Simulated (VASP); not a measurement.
# LaSi2Ru3: magnetic orders, part 3 of 3

Is LaSi2Ru3 a ferromagnet or an antiferromagnet at this level? The start is a cell from a database of measured crystal structures.

VASP 6.6.1, plane waves and PAW; the level of theory is named at each step.

So far. Step 2 (Magnetic order, 12 atoms, start order ferro): The largest moment at the end is 0.00 μB, and the moments of the cell sum to 0.00 μB. Step 3 (Magnetic order, 12 atoms, start order antiferro): The largest moment at the end is 0.00 μB, and the moments of the cell sum to 0.00 μB.

## (5) Magnetic order, 24 atoms, start order antiferro q=(0,1/2,0)

Level of this step: PBE, spin-polarised, from moments of both signs; plane waves and PAW (La, Si, Ru_pv) (VASP).

INCAR reads:

```
SYSTEM = LaSi2Ru3
PREC = Normal
ENCUT = 350
EDIFF = 1E-06
NELM = 150
ISMEAR = -1
SIGMA = 0.1
LREAL = Auto
ALGO = Normal
GGA = PE
NBANDS = 164
ISPIN = 2
MAGMOM = 0 0 0 0 0 0 0 0 0 0 0 0 1.5 -1.5 1.5 -1.5 1.5 -1.5 -1.5 1.5 -1.5 1.5 -1.5 1.5
LASPH = .TRUE.
LMAXMIX = 6
AMIX = 0.2
BMIX = 1E-04
AMIX_MAG = 0.8
BMIX_MAG = 1E-04
LORBIT = 11
LWAVE = .FALSE.
LCHARG = .FALSE.
KPAR = 4
```

POSCAR reads:

```
LaSi2Ru3
1.0
    5.6760000000      0.0000000000      0.0000000000
   -5.6760000000      9.8311203838      0.0000000000
    0.0000000000      0.0000000000      7.1200000000
La Si Ru
4 8 12
Direct
    0.0000000000      0.0000000000      0.0000000000
    0.0000000000      0.5000000000      0.0000000000
    0.0000000000      0.0000000000      0.5000000000
    0.0000000000      0.5000000000      0.5000000000
    0.3333333333      0.3333333334      0.0000000000
    0.3333333333      0.8333333333      0.0000000000
    0.6666666667      0.1666666666      0.5000000000
    0.6666666667      0.6666666666      0.5000000000
    0.6666666667      0.1666666666      0.0000000000
    0.6666666667      0.6666666666      0.0000000000
    0.3333333333      0.3333333334      0.5000000000
    0.3333333333      0.8333333333      0.5000000000
    0.4800000000      0.4950000000      0.2500000000
    0.4800000000      0.9950000000      0.2500000000
    0.4900000000      0.2400000000      0.7500000000
    0.4900000000      0.7400000000      0.7500000000
    0.0100000000      0.2450000000      0.2500000000
    0.0100000000      0.7450000000      0.2500000000
    0.5200000000      0.0050000000      0.7500000000
    0.5200000000      0.5050000000      0.7500000000
    0.5100000000      0.2600000000      0.2500000000
    0.5100000000      0.7600000000      0.2500000000
    0.9900000000      0.2550000000      0.7500000000
    0.9900000000      0.7550000000      0.7500000000
```

KPOINTS reads:

```
Automatic mesh
0
Gamma
10 5 6
0 0 0
```

The projector-augmented-wave data sets are La, Si and Ru_pv (PBE family, release 64).

Started as:

```bash
mpirun -np 4 vasp_std
```

The program printed:

```text
[... set-up lines as in an earlier step ...]
 entering main loop
       N       E                     dE             d eps       ncg     rms          rms(c)
DAV:   1     0.311245370228E+04    0.31125E+04   -0.82043E+04 86224   0.154E+03
DAV:   2     0.368461165088E+03   -0.27440E+04   -0.25464E+04 72664   0.493E+02
DAV:   3    -0.872514198290E+02   -0.45571E+03   -0.38873E+03 70176   0.184E+02
DAV:   4    -0.185097566490E+03   -0.97846E+02   -0.84826E+02108992   0.722E+01
[...]
DAV:  11    -0.188776074176E+03    0.82547E-02   -0.14327E-01118872   0.133E+00    0.879E-01
DAV:  12    -0.188776431016E+03   -0.35684E-03   -0.21019E-02118776   0.595E-01    0.648E-01
DAV:  13    -0.188777048068E+03   -0.61705E-03   -0.10605E-02107944   0.407E-01    0.395E-01
 hard stop encountered!  aborting job ...
 -----------------------------------------------------------------------------
|                                                                             |
|           W    W    AA    RRRRR   N    N  II  N    N   GGGG   !!!           |
|           W    W   A  A   R    R  NN   N  II  NN   N  G    G  !!!           |
|           W    W  A    A  R    R  N N  N  II  N N  N  G       !!!           |
|           W WW W  AAAAAA  RRRRR   N  N N  II  N  N N  G  GGG   !            |
|           WW  WW  A    A  R   R   N   NN  II  N   NN  G    G                |
|           W    W  A    A  R    R  N    N  II  N    N   GGGG   !!!           |
|                                                                             |
|     The electronic self-consistency was not achieved in the given           |
|     number of steps (NELM). The forces and other quantities evaluated       |
|     might not be reliable so examine the results carefully. If you find     |
|     spurious results, we suggest increasing NELM, if you were close to      |
|     convergence or switching to a different ALGO or adjusting the           |
|     density mixing parameters otherwise.                                    |
|                                                                             |
 -----------------------------------------------------------------------------

 soft stop encountered!  aborting job ...
```

The job ended after 26 min (4 MPI ranks of Intel Xeon 6975P-C (Granite Rapids), shared host).

The run was stopped at its time limit, and its numbers are not used.

## (6) Magnetic order, 24 atoms, start order antiferro q=(1/2,0,0) (run 2)

INCAR is that of step 5.

POSCAR reads:

```
LaSi2Ru3
1.0
   11.3520000000      0.0000000000      0.0000000000
   -2.8380000000      4.9155601919      0.0000000000
    0.0000000000      0.0000000000      7.1200000000
La Si Ru
4 8 12
Direct
    0.0000000000      0.0000000000      0.0000000000
    0.5000000000      0.0000000000      0.0000000000
    0.0000000000      0.0000000000      0.5000000000
    0.5000000000      0.0000000000      0.5000000000
    0.1666666666      0.6666666667      0.0000000000
    0.6666666666      0.6666666667      0.0000000000
    0.3333333334      0.3333333333      0.5000000000
    0.8333333333      0.3333333333      0.5000000000
    0.3333333334      0.3333333333      0.0000000000
    0.8333333333      0.3333333333      0.0000000000
    0.1666666666      0.6666666667      0.5000000000
    0.6666666666      0.6666666667      0.5000000000
    0.2400000000      0.9900000000      0.2500000000
    0.7400000000      0.9900000000      0.2500000000
    0.2450000000      0.4800000000      0.7500000000
    0.7450000000      0.4800000000      0.7500000000
    0.0050000000      0.4900000000      0.2500000000
    0.5050000000      0.4900000000      0.2500000000
    0.2600000000      0.0100000000      0.7500000000
    0.7600000000      0.0100000000      0.7500000000
    0.2550000000      0.5200000000      0.2500000000
    0.7550000000      0.5200000000      0.2500000000
    0.4950000000      0.5100000000      0.7500000000
    0.9950000000      0.5100000000      0.7500000000
```

KPOINTS reads:

```
Automatic mesh
0
Gamma
5 10 6
0 0 0
```

Started as:

```bash
mpirun -np 4 vasp_std
```

The program printed:

```text
[... set-up lines as in an earlier step ...]
 entering main loop
       N       E                     dE             d eps       ncg     rms          rms(c)
DAV:   1     0.311219787781E+04    0.31122E+04   -0.81866E+04 86336   0.154E+03
DAV:   2     0.368314976861E+03   -0.27439E+04   -0.25458E+04 72624   0.493E+02
DAV:   3    -0.872970203478E+02   -0.45561E+03   -0.38922E+03 70276   0.184E+02
DAV:   4    -0.184936594743E+03   -0.97640E+02   -0.84423E+02108756   0.720E+01
[...]
DAV:  10    -0.188782783795E+03    0.12835E+00   -0.63212E-01112872   0.325E+00    0.219E+00
DAV:  11    -0.188775074885E+03    0.77089E-02   -0.13728E-01118816   0.131E+00    0.876E-01
DAV:  12    -0.188775548360E+03   -0.47348E-03   -0.20850E-02119168   0.580E-01    0.647E-01
 hard stop encountered!  aborting job ...
 [... a notice as in an earlier step ...]

 soft stop encountered!  aborting job ...
```

Elapsed: 26 min, on 4 MPI ranks.

The run was stopped at its time limit, and its numbers are not used.

## (7) Summary

This step: collinear magnetic orders, PBE; plane waves and PAW (VASP 6.6.1).

No new run; the numbers come from the runs before.

Numbers from this step:

- mean moment in the lowest run: 0 μB

Orders, by row:

```csv
order,signs,energy above the lowest (meV/magnetic atom),total moment (μB),mean moment on carriers (μB),gap on the mesh (eV),"signs at the end, of the atoms given a moment"
ferro,++++++,0,-1.00e-4,0,0,000000
antiferro,+++---,0,0,0,0,000000
```

## (8) Outcome

```json
{"lowest order": "nm", "mean moment in the lowest run": "0 μB"}
```

**Reading.** The lowest run started as ferro and holds 0.00 μB on average over the atoms that were given a moment. The starts ferro and antiferro ended within 0.5 meV of each other, with moments of like size, so they probably reached one state. The lowest state carries next to no moment. The starts ferro and antiferro ended with other signs than typed, or lost moments. The cell was not relaxed for each state; their pressures run from 2.9 to 2.9 GPa, which can move the order. Only these collinear orders were tried, and their comparison leaves spin-orbit coupling out.

[Lines on the potential files, build, host, timing and source positions are cut from VASP's logs without a mark.]

[Logs are printed without paths, hosts, clocks, repeated set-up lines and the standing remarks that a program may print on its own settings, such as how far it seeks lower states.]

[Hosts, paths, dates, database ids (printed as entryN), source tags and the programs' standing remarks are cut or masked in the printed files.]

[Runs that stopped without an error message from VASP are left out.]

[In band tables of VASP the shares of atoms and orbitals are scaled to a sum of 1 inside the atoms' spheres.]
